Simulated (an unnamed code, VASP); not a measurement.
# TaS2: VASP beside the unnamed code

One calculation is typed for both programs; each brings its own data sets and cutoff. How far apart do they land? The cell is taken from a series of VASP runs on this material, whose earlier steps may have relaxed, scaled or displaced it; both programs get it as it stands. Other levels of theory on this material are compared in a session of their own.

Method: plane waves, with VASP 6.6.1 beside it; band structure at PBEsol, in the unnamed code.

## 1. The structure

It takes space group P-3m1 (No. 164, trigonal). The conventional cell has a = 3.320 Å, b = 3.320 Å, c = 5.936 Å, α = 90.00°, β = 90.00°, γ = 120.00°. Ta has 6 S at 2.46 Å nearest. Nearest to S lie 3 Ta at 2.46 Å. Farther neighbours and most contacts between anions are not listed.

Coordinates:

```
Ta S
1.0
     3.32008    0.00000    0.00000
    -1.66004    2.87528    0.00000
     0.00000    0.00000    5.93610
Ta S
1 2
Cartesian
  0.0000 0.0000 0.0000
  0.0000 1.9169 1.5409
  1.6600 0.9584 4.3952
```

## 2. VASP: band structure, PBEsol

A single point gives forces, pressure and levels at one fixed geometry, so differences don't come from the geometry; what else differs is listed under the comparison.

Lines of VASP's logs that name or quote its potential files are left out.

Input file INCAR:

```
SYSTEM = TaS2
PREC = Accurate
ENCUT = 400
EDIFF = 1E-06
NELM = 100
ISMEAR = 0
SIGMA = 0.05
LREAL = .FALSE.
ALGO = Normal
GGA = PS
NBANDS = 24
LASPH = .TRUE.
LORBIT = 11
LWAVE = .FALSE.
LCHARG = .FALSE.
KPAR = 2
```

Input file POSCAR:

```
TaS2
1.0
    3.3200823128      0.0000000000      0.0000000000
   -1.6600411564      2.8752756255      0.0000000000
    0.0000000000      0.0000000000      5.9360998894
Ta S
1 2
Direct
    0.0000000000      0.0000000000      0.0000000000
    0.3333333333      0.6666666667      0.2595803480
    0.6666666667      0.3333333333      0.7404196520
```

Input file KPOINTS:

```
Automatic mesh
0
Gamma
9 9 5
0 0 0
```

Input file KPOINTS_OPT:

```
Line mode
16
Line-mode
Reciprocal
  0.00000000   0.00000000   0.00000000 GAMMA
  0.50000000   0.00000000   0.00000000 M

  0.50000000   0.00000000   0.00000000 M
  0.33333333   0.33333333   0.00000000 K

  0.33333333   0.33333333   0.00000000 K
  0.00000000   0.00000000   0.00000000 GAMMA

  0.00000000   0.00000000   0.00000000 GAMMA
  0.00000000   0.00000000   0.50000000 A

  0.00000000   0.00000000   0.50000000 A
  0.50000000   0.00000000   0.50000000 L

  0.50000000   0.00000000   0.50000000 L
  0.33333333   0.33333333   0.50000000 H

  0.33333333   0.33333333   0.50000000 H
  0.00000000   0.00000000   0.50000000 A

  0.50000000   0.00000000   0.50000000 L
  0.50000000   0.00000000   0.00000000 M

  0.33333333   0.33333333   0.00000000 K
  0.33333333   0.33333333   0.50000000 H
```

The projector-augmented-wave data sets are Ta_pv and S (PBE family, release 64).

On the command line:

```console
$ mpirun -np 2 vasp_std
```

Numbers of over 12 decimals in the logs are rounded to 6 here.

The program printed:

```text
[banner, memory and clock lines left out]
running    2 mpi-ranks, on    1 nodes
 distrk:  each k-point on    1 cores,    2 groups
 distr:  one band on    1 cores,    1 groups

 POSCAR found type information on POSCAR TaS
 POSCAR found :  2 types and       3 ions
|                                                                             |
|               ----> ADVICE to this user running VASP <----                  |
|                                                                             |
|     You enforced a specific xc type in the INCAR file but a different       |
|     [... a line on the potential file left out ...]
|     I HOPE YOU KNOW WHAT YOU ARE DOING!                                     |
|                                                                             |

 LDA part: xc-table for (Slater+PW92), standard interpolation
 POSCAR, INCAR and KPOINTS ok, starting setup
 FFT: planning ... GRIDC
 FFT: planning ... GRID_SOFT
 FFT: planning ... GRID
 WAVECAR not read
 entering main loop
       N       E                     dE             d eps       ncg     rms          rms(c)
DAV:   1     0.134467963561E+03    0.13447E+03   -0.94256E+03  2400   0.706E+02
DAV:   2    -0.198069970511E+02   -0.15427E+03   -0.14840E+03  2920   0.221E+02
DAV:   3    -0.259648472317E+02   -0.61579E+01   -0.61150E+01  3128   0.431E+01
DAV:   4    -0.260254747251E+02   -0.60627E-01   -0.60618E-01  2856   0.474E+00
DAV:   5    -0.260263636019E+02   -0.88888E-03   -0.88886E-03  3240   0.566E-01    0.200E+01
DAV:   6    -0.247163552889E+02    0.13100E+01   -0.39500E+00  2848   0.105E+01    0.100E+01
DAV:   7    -0.245929351269E+02    0.12342E+00   -0.50724E-01  2576   0.369E+00    0.438E+00
DAV:   8    -0.245754200374E+02    0.17515E-01   -0.15748E-01  3184   0.196E+00    0.101E+00
DAV:   9    -0.245716284292E+02    0.37916E-02   -0.10396E-02  2768   0.604E-01    0.329E-01
DAV:  10    -0.245716701208E+02   -0.41692E-04   -0.18197E-03  3088   0.205E-01    0.112E-01
DAV:  11    -0.245716555935E+02    0.14527E-04   -0.19729E-04  2648   0.710E-02    0.372E-02
DAV:  12    -0.245716685902E+02   -0.12997E-04   -0.14381E-05  3064   0.239E-02    0.116E-02
DAV:  13    -0.245716689566E+02   -0.36639E-06   -0.32520E-06  2936   0.990E-03
   1 F= -.24571669E+02 E0= -.24570248E+02  d E =-.284205E-02
 Start KPOINTS_OPT (optional k-point list driver)
k-point batch [1-50\144]
       N       E                     dE             ncg
DAV:   1    -0.165067046967E+04   -0.25756E+05     2408
DAV:   2    -0.900783464780E+04   -0.73572E+04     2976
DAV:   3    -0.927585745528E+04   -0.26802E+03     3064
DAV:   4    -0.927849898525E+04   -0.26415E+01     2864
DAV:   5    -0.927854131972E+04   -0.42334E-01     3184
DAV:   6    -0.927854229986E+04   -0.98014E-03     2912
DAV:   7    -0.927854232824E+04   -0.28376E-04     3184
DAV:   8    -0.927854232905E+04   -0.80667E-06     2152
[...]
k-point batch [101-144\144]
       N       E                     dE             ncg
DAV:   1     0.334508085471E+04   -0.30590E+05     2112
DAV:   2    -0.317536304823E+04   -0.65204E+04     2640
DAV:   3    -0.341363575953E+04   -0.23827E+03     2736
DAV:   4    -0.341591985430E+04   -0.22841E+01     2448
DAV:   5    -0.341595503821E+04   -0.35184E-01     2888
DAV:   6    -0.341595578748E+04   -0.74927E-03     2488
DAV:   7    -0.341595580869E+04   -0.21209E-04     2848
DAV:   8    -0.341595580927E+04   -0.57512E-06     1848
```

Parts of OUTCAR (step 2):

```text
ion  position               nearest neighbor table
   1  0.000  0.000  0.000-   2 2.46   3 2.46   2 2.46   3 2.46   3 2.46   2 2.46
   2  0.333  0.667  0.260-   1 2.46   1 2.46   1 2.46
   3  0.667  0.333  0.740-   1 2.46   1 2.46   1 2.46

  LATTYP: Found a hexagonal cell.
 ALAT       =     3.3200823128
 C/A-ratio  =     1.7879375660

 Subroutine GETGRP returns: Found 12 space group operations
 (whereof 12 operations were pure point group operations)

The static configuration has the point symmetry D_3d.

 Found     50 irreducible k-points:

   k-points           NKPTS =     50   k-points in BZ     NKDIM =     50   number of bands    NBANDS=     24

   dimension x,y,z NGX =    24 NGY =   24 NGZ =   40
   dimension x,y,z NGXF=    48 NGYF=   48 NGZF=   80

   ENCUT  =  400.0 eV  29.40 Ry    5.42 a.u.   5.41  5.41  9.68*2*pi/ulx,y,z

   NELECT =      23.0000    total number of electrons

 k-points in reciprocal lattice and weights: Automatic mesh
   0.00000000  0.00000000  0.00000000       0.002
   0.11111111  0.00000000  0.00000000       0.015
   0.22222222 -0.00000000  0.00000000       0.015
   0.33333333 -0.00000000  0.00000000       0.015
   0.44444444 -0.00000000  0.00000000       0.015
   0.11111111  0.11111111  0.00000000       0.015
   0.22222222  0.11111111  0.00000000       0.030
   0.33333333  0.11111111  0.00000000       0.030
   0.44444444  0.11111111  0.00000000       0.015
[...]
-0.22222222 -0.44444444  0.40000000       0.030
   0.33333333  0.33333333  0.40000000       0.010

 average (electrostatic) potential at core
       1 -37.7077       2 -86.2848       3 -86.2848

 E-fermi :   5.5250

 k-point     1 :       0.0000    0.0000    0.0000
  band No.  band energies     occupation
    ...
      8       1.8083      2.00000
      9       4.2951      2.00000
     10       5.0610      2.00000
     11       5.0610      2.00000
     12       5.5078      1.37303
     13       5.7765      0.00000
     14       5.7765      0.00000
     15       9.4458      0.00000
     16       9.4458      0.00000
     17      10.9439      0.00000
    ...

 k-point     2 :       0.1111    0.0000    0.0000
  band No.  band energies     occupation
    ...
      8       1.9022      2.00000
      9       3.7272      2.00000
     10       4.3873      2.00000
     11       4.3893      2.00000
     12       5.4815      1.78088
     13       6.2409      0.00000
     14       6.4494      0.00000
     15       9.2012      0.00000
     16       9.4731      0.00000
     17      11.7178      0.00000
    ...

 k-point     3 :       0.2222   -0.0000    0.0000
  band No.  band energies     occupation
    ...
      8       1.8427      2.00000
      9       2.0479      2.00000
     10       3.7425      2.00000
     11       3.9641      2.00000
     12       5.1323      2.00000
     13       6.8268      0.00000
     14       7.1248      0.00000
     15       9.6774      0.00000
     16       9.7643      0.00000
     17      12.7125      0.00000
    ...

  Total       -0.0184826     -0.0184826      0.0067741      0.0000000      0.0000000      0.0000000
  in kB       -0.5225684     -0.5225684      0.1915295      0.0000000      0.0000000      0.0000000
  external PRESSURE =      -0.2845358 kB  Pullay stress =       0.0000000 kB

  energy-cutoff  :      400.00
  volume of cell :       56.67
      direct lattice vectors                 reciprocal lattice vectors
     3.320082313  0.000000000  0.000000000     0.301197352  0.173896372  0.000000000
    -1.660041156  2.875275626  0.000000000     0.000000000  0.347792744  0.000000000
     0.000000000  0.000000000  5.936099889     0.000000000  0.000000000  0.168460777

 POSITION                                       TOTAL-FORCE (eV/Angst)
 -----------------------------------------------------------------------------------
      0.00000      0.00000      0.00000         0.000000      0.000000      0.000000
     -0.00000      1.91685      1.54089        -0.000000      0.000000     -0.000036
      1.66004      0.95843      4.39521        -0.000000     -0.000000      0.000036
 -----------------------------------------------------------------------------------
    total drift:                               -0.000000     -0.000000      0.000000

  FREE ENERGIE OF THE ION-ELECTRON SYSTEM (eV)
  ---------------------------------------------------
  free  energy   TOTEN  =       -24.5716689566 eV

  energy  without entropy=      -24.5688269065  energy(sigma->0) =      -24.57024793

 total charge
# of ion       s       p       d       tot
------------------------------------------
    1        0.307   6.224   2.310   8.840
    2        1.350   2.357   0.000   3.707
    3        1.350   2.357   0.000   3.707
--------------------------------------------------
tot          3.007  10.937   2.310  16.253

[... 3 further parts left out ...]
```

The run ends at a pressure of -0.03 GPa.

## 3. The unnamed code: band structure, PBEsol

The unnamed code runs on its default PAW (the set named soft_2) files.

The same cell, functional, mesh and smearing now go to the unnamed code, which takes its cutoff from its data sets.

Input file input.yaml:

```yaml
crystal:
  lattice:
    - [3.3200823128, 0.0, 0.0]
    - [-1.6600411564, 2.8752756255, 0.0]
    - [0.0, 0.0, 5.9360998894]
  atoms:
    - { symbol: Ta, position: [0.0, 0.0, 0.0] }
    - { symbol: S, position: [0.3333333333, 0.6666666667, 0.259580348] }
    - { symbol: S, position: [0.6666666667, 0.3333333333, 0.740419652] }
hamiltonian:
  xc: pbesol
  pseudopotentials: { kind: paw }
kpoints:
  mp_grid: { grid: [9, 9, 5] }
  band_path:
    path:
      - [0.0, 0.0, 0.0]
      - [0.13333, 0.0, 0.0]
      - [0.3, 0.0, 0.0]
      - [0.46667, 0.0, 0.0]
      - [0.46667, 0.06667, 0.0]
      - [0.41111, 0.17778, 0.0]
      - [0.35556, 0.28889, 0.0]
      - [0.28889, 0.28889, 0.0]
      - [0.17778, 0.17778, 0.0]
      - [0.06667, 0.06667, 0.0]
      - [0.0, 0.0, 0.03333]
      - [0.0, 0.0, 0.2]
      - [0.0, 0.0, 0.36667]
      - [0.0, 0.0, 0.5]
      - [0.16667, 0.0, 0.5]
      - [0.3, 0.0, 0.5]
      - [0.46667, 0.0, 0.5]
      - [0.46667, 0.06667, 0.5]
      - [0.41111, 0.17778, 0.5]
      - [0.35556, 0.28889, 0.5]
      - [0.28889, 0.28889, 0.5]
      - [0.17778, 0.17778, 0.5]
      - [0.06667, 0.06667, 0.5]
      - [0.5, 0.0, 0.46667]
      - [0.5, 0.0, 0.3]
      - [0.5, 0.0, 0.13333]
      - [0.33333, 0.33333, 0.0]
      - [0.33333, 0.33333, 0.16667]
      - [0.33333, 0.33333, 0.33333]
      - [0.33333, 0.33333, 0.5]
    npoints: 1
scf:
  occupations: { method: gaussian, width: 0.05 }
  n_extra_bands: 7
output:
  forces: true
  stress: true
  eigenvalues: true
```

On the command line:

```console
$ dft run input.yaml --threads 2 --pin off --max-ram 4608MiB --backend cpu --events-out ev --progress --plain --runs-dir out
```

The program printed:

```text
scf.n_extra_bands = 7 over 13 filled bands (N_el = 25.0): the run solves 20 bands
Engine: dft, aarch64-unknown-linux-gnu
Pseudopotentials: kind: paw
Pseudopotential: Ta, paw, valence charge 13, recommended cutoff 420 eV (normal), Ta.paw
Pseudopotential: S, paw, valence charge 6, recommended cutoff 420 eV (normal), S.paw
Functional definition: PBEsol
  exchange = pbesol_x
  correlation = pbesol_c
Crystal: 3 atoms, lattice volume = 56.667 Å³
Basis set: ecut = 420 eV, 1123 PW (Γ), exchange–correlation on 48×48×80 points (8 copies of the dense FFT grid, shifted against one another)
Bands: 20, of which v1, the nominal top of the filled ones, is band 13 counted from 1 (12 counted from 0)
Symmetry: 12 space group operations
Space group: P-3m1 (ITA 164), of the structure as read, at distance tolerance 3.8e-5 Å
k-points: 50 of 405
Non-local potential: Ta, projectors of the file, l = 0: 3, l = 1: 2, l = 2: 2, l = 3: 1
Non-local potential: S, projectors of the file, l = 0: 2, l = 1: 2, l = 2: 2
PAW form: soft (Blöchl's): semilocal exchange-correlation on the pseudo side does not see the compensation charge
PAW frozen core: Ta, regenerated for the run's functional, and the local potential with it (the file was generated under x = pbe(κ = 0.804, μ = 0.219515), c = pbe(β = 0.066725))
PAW frozen core: S, regenerated for the run's functional, and the local potential with it (the file was generated under x = pbe(κ = 0.804, μ = 0.219515), c = pbe(β = 0.066725))
PAW one-centre angular grid: Ta, 590 points (default); XC on 64 Gauss nodes
PAW one-centre angular grid: S, 110 points (default); XC on 64 Gauss nodes
Initial density: superposition of atomic densities (neutral atoms: chi_scale 0, normalization atom), corrected by the library's trained network
Initial wavefunctions: pseudopotential atomic-orbital guess
Functional: x = pbesol(κ = 0.804, μ = 0.123457), c = pbesol(β = 0.046)
SCF iter   1: F=—  HF=-11579.578559 eV  |F-HF|=—  |Δ(HF+E_count)|=         —  Δρ=6.00e-3  dr2=3.42e-2  ethr=1.77e-3  ⟨swp⟩=5.7  Hψ=5472  notcnv=0  defer=29
preconditioner: auto → Kerker (q_TF=auto, 2.380 Å⁻¹)  [metal: Δε(μ)=0.018 eV  Ē_g=10.578 eV  σ=0.050 eV  W_gap=0.20  n_scr=10 (ndim 8)  ℏωp=20.3 eV  f_vac=0.009  D(μ)=2.28/eV (n_scr^D=22)]
SCF iter   2: F=—  HF=-11579.573849 eV  |F-HF|=—  |Δ(HF+E_count)|=   4.71e-3  Δρ=3.68e-3  dr2=1.36e-2  ethr=1.37e-4  ⟨swp⟩=1.4  Hψ=1425  notcnv=0  defer=40
SCF iter   3: F=—  HF=-11579.571450 eV  |F-HF|=—  |Δ(HF+E_count)|=   2.40e-3  Δρ=3.99e-4  dr2=1.14e-4  ethr=5.46e-5  ⟨swp⟩=2.5  Hψ=1291  notcnv=0  defer=40
SCF iter   4: F=—  HF=-11579.571473 eV  |F-HF|=—  |Δ(HF+E_count)|=   2.30e-5  Δρ=1.78e-4  dr2=3.59e-5  ethr=4.55e-7  ⟨swp⟩=2.1  Hψ=1225  notcnv=0  defer=40
SCF iter   5: F=—  HF=-11579.571433 eV  |F-HF|=—  |Δ(HF+E_count)|=   3.99e-5  Δρ=4.84e-5  dr2=6.64e-6  ethr=1.44e-7  ⟨swp⟩=2.1  Hψ=1189  notcnv=0  defer=40
SCF iter   6: F=—  HF=-11579.571434 eV  |F-HF|=—  |Δ(HF+E_count)|=   1.16e-6  Δρ=1.31e-5  dr2=2.70e-7  ethr=2.66e-8  ⟨swp⟩=2.0  Hψ=1190  notcnv=0  defer=40
SCF iter   7: F=-11579.571434 eV  HF=-11579.571434 eV  |F-HF|=1.88e-9  |Δ(HF+E_count)|=   2.34e-8  Δρ=2.97e-6  dr2=8.90e-9  ethr=4.00e-10  ⟨swp⟩=9.7  Hψ=4433  notcnv=0
SCF 1 converged in 7 iterations: F = -11579.571434 eV  dr2 = 8.90e-9
  greatest PAW one-centre occupation: 1.000 electrons in one spin orbital (limit 2), on the Ta atom at site 0 (counted from 0), in its partial waves of l = 0
NSCF: frozen V_eff on 30 k-points
SCF converged after 7 iterations
Free energy (F): -11579.571434 eV
Harris-Foulkes:  -11579.571434 eV  (|F-HF|=1.88e-9)
Internal energy: -11579.568596 eV  (E = F + TS)
E sigma→0 (E₀):  -11579.570015 eV
Entropy (-TS):   -0.002838 eV (-0.946 meV/atom)
Fermi energy:    10.567577 eV
--- Per-component energies (eV) ---
  E_band       = -184.395544
  E_kinetic    = 580.417981
  E_local      = -1372.557561  (includes V_loc(G=0)·N_el)
  E_nonlocal   = 74.296887
  E_hartree    = 519.113082
  E_xc         = -409.927758
  E_vxc        = -379.455050  (∫ρ·V_xc dr)
  E_paw        = -9440.927265  (= ΣΔE_a)
  E_vpaw       = -125.325525  (= ΣTr[D̂ρ^β])
  E_aug_tail   = 0.000147  (compensation charges beyond the density's cutoff)
  E_ewald      = -1530.321655
  E_core_change = 0.337545  (= ΣΔE_core)
  E_smearing   = -0.002838  (= −TS)
  E_closure    = 0.000000  (closes the sum)
  Σ components = -11579.571434   (vs F -11579.571434, Δ=0.00e0)
--- Forces (eV/Å), atoms counted from 1 ---
  atom   1  Ta     0.00000000     0.00000000     0.00000000
  atom   2  S      0.00000000    -0.00000000    -0.01888220
  atom   3  S     -0.00000000     0.00000000     0.01888220
  max |Σ_I F_I| component: 3.47e-18 eV/Å
--- Stress (GPa, compression-positive) ---
       -0.146971       0.000000       0.000000
       -0.000000      -0.146971       0.000000
        0.000000       0.000000      -0.148631
  P = ⅓ Tr σ = -0.1475 GPa (-1.475 kbar)
--- Band table (eV; the first three rows and the last of 50) ---
  k-point 0: bands = [... 9 lower, 9.3395, 10.0969, 10.0969, 10.5490, 10.8151, 10.8151, 14.4781, 14.4781, ... 3 higher]
  k-point 1: bands = [... 9 lower, 8.3872, 10.0387, 10.0387, 10.8049, 10.8049, 11.1582, 14.6240, 14.6240, ... 3 higher]
  k-point 2: bands = [... 9 lower, 7.1398, 9.9484, 9.9484, 10.7881, 10.7881, 11.6164, 14.8717, 14.8717, ... 3 higher]
  k-point 49: bands = [... 9 lower, 6.8507, 7.0875, 7.0875, 11.9678, 11.9678, 12.2006, 15.6829, 15.6829, ... 3 higher]
```

Elapsed: 3.8 s, on 2 threads of Arm Neoverse N1, shared host; peak memory 0.34 GiB.

## 4. Side by side

Known differences besides the potentials themselves: the data sets hold 25 valence electrons in the unnamed code (default PAW (the set named soft_2) files) and 23 in VASP; the cutoff is 420 eV in the unnamed code and 400 eV in VASP; the unnamed code makes its cores anew for this functional, VASP keeps those of its PBE data sets. Total energies have different zeros and are not compared.

The two programs side by side:

```csv
quantity,unnamed code,VASP,difference
pressure (GPa),-0.15,-0.03,-0.12
```

At this near-relaxed geometry the largest component of a force difference is 19 meV/Å. Levels from 3 eV below to 2 eV above the Fermi level differ by 5 meV r.m.s. and 12 meV at most; each VASP level is matched to the nearest of the unnamed code, which flatters the figure a little. The unnamed code's pressure holds a Pulay correction of 0.03 GPa; VASP's holds none.

## 5. Further runs

Further runs change the set-up of one program: the unnamed code's method, potentials or start, or VASP's data sets, cutoff or form of LDA. The table gives the unnamed code less VASP for each quantity, since a change that brings one quantity closer may part another.

```csv
run,r.m.s. force difference (meV/Å),pressure (GPa)
as above,8.9,-0.12
The unnamed code's all-electron LAPW method,10,-0.12
```

The further unnamed-code run took 41 s on 2 threads of Arm Neoverse N1, shared host.

## 6. What came out

```yaml
r_m_s_difference_of_levels_near_the_fermi_level_band_structure_pbesol: 5.2 meV
r_m_s_force_difference_band_structure_pbesol: 8.9 meV/Å
```

**Reading.** The r.m.s. force difference is 8.9 meV/Å (band structure, PBEsol), within the 12 meV/Å picked in this series as the mark of a large difference. For band structure, PBEsol, no further run moves any of the tabulated differences by more than a quarter of its size. 3 further runs of this series are not shown here. Such differences can come from data sets, numerical settings and the points named under the comparisons, not from the functional's error against experiment.

[Lines on the potential files, build, host, timing and source positions are cut from VASP's logs without a mark.]

[Logs are printed without paths, hosts, clocks, repeated set-up lines and the standing remarks that a program may print on its own settings, such as how far it seeks lower states.]

[Hosts, paths, dates, database ids (printed as entryN), source tags and the programs' standing remarks are cut or masked in the printed files.]
